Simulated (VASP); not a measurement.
Input of a VASP 6.6.1 run:

Contents of INCAR:

```
ALGO     = Fast           # electronic algorithm
EDIFF    = 1E-6           # SCF threshold, eV
ENCUT    = 520            # plane-wave cutoff, eV
GGA      = PE             # functional
ISIF     = 2              # what is computed and relaxed
ISMEAR   = -1             # smearing method
LASPH    = True           # aspherical terms in the spheres
LCHARG   = False          # write CHGCAR
LREAL    = Auto         
LWAVE    = False          # write WAVECAR
NBANDS   = 94             # bands
NELM     = 60             # most SCF steps
PREC     = Accurate       # precision mode
SIGMA    = 0.1            # smearing width, eV
```

The input KPOINTS:

```
k-points
0
Gamma
  3 3 2
```

File POSCAR:

```
Ba3Pb4O12
1.0
    0.0412760000      4.2867570000      4.3119800000
    0.0412760000     -4.2867570000      4.3119800000
    8.5657700000      0.0000000000     -8.6239600000
O Ba Pb
12 3 4
Direct
    0.6930939153      0.2874007538      0.0028578986
    0.2860063478      0.6936324391      0.0028428769
    0.2137561304      0.2145145126      0.2260997786
    0.8212929965      0.8220562775      0.3094017368
    0.2995693295      0.7241858870      0.2632847344
    0.7230257617      0.3000673342      0.2629688644
    0.7103936860      0.2870897758      0.5016646341
    0.2860508403      0.7108824788      0.5016489563
    0.1893704838      0.1901165023      0.7051039539
    0.8230156721      0.8237635568      0.7758817410
    0.2349644871      0.7105846353      0.7210412507
    0.7096014054      0.2353132663      0.7207331859
    0.2582465383      0.2589813595      0.0114701774
    0.7518406027      0.7525003089      0.5059305614
    0.2551298127      0.2558669667      0.5028835816
    0.5001163194     -0.0067680223      0.2467680729
   -0.0075128973      0.5008758451      0.2467642665
    0.5098945346      0.0123610845      0.7602579076
    0.0115436852      0.5105887676      0.7602377207
```

Potentials or basis: VASP PAW PBE potentials, release 64 (O, Ba_sv, Pb_d).

Launch:

```bash
$ cat potpaw_PBE.64/O/POTCAR potpaw_PBE.64/Ba_sv/POTCAR potpaw_PBE.64/Pb_d/POTCAR > POTCAR
$ mpirun -np 1 vasp_std > vasp.out
```

**Question.** Estimate the band gap on the k mesh.

**Answer.** None (metal or under the smearing width).

**Question.** What does it give for the largest force?

**Answer.** 0.074 eV/Å.

Forces on the atoms (eV/Å):
```
O    0.000  0.039  0.047
O    0.001 -0.038  0.050
O    0.004  0.001 -0.018
O   -0.064 -0.001 -0.028
O   -0.007 -0.049  0.001
O   -0.006  0.050  0.001
O    0.002  0.046  0.008
O    0.002 -0.046  0.008
O    0.057  0.000  0.029
O   -0.038 -0.001 -0.064
O    0.040 -0.017  0.000
O    0.041  0.016  0.001
Ba  -0.007  0.000 -0.026
Ba   0.001 -0.001 -0.012
Ba  -0.020 -0.001  0.008
Pb  -0.013  0.013  0.000
Pb  -0.014 -0.009 -0.001
Pb   0.009  0.004 -0.001
Pb   0.010 -0.003 -0.001
```

Caveat: the k mesh is coarse (spacing up to 0.42 Å⁻¹), so the values aren't converged. The run has no spin-orbit coupling, so splittings on Ba, Pb are missing.

Cost: the PBE single point behind this (19 atoms in its input) took 19 min (wall time) on one MPI rank of Intel Xeon Platinum 8488C (Sapphire Rapids). The host was shared with other jobs.
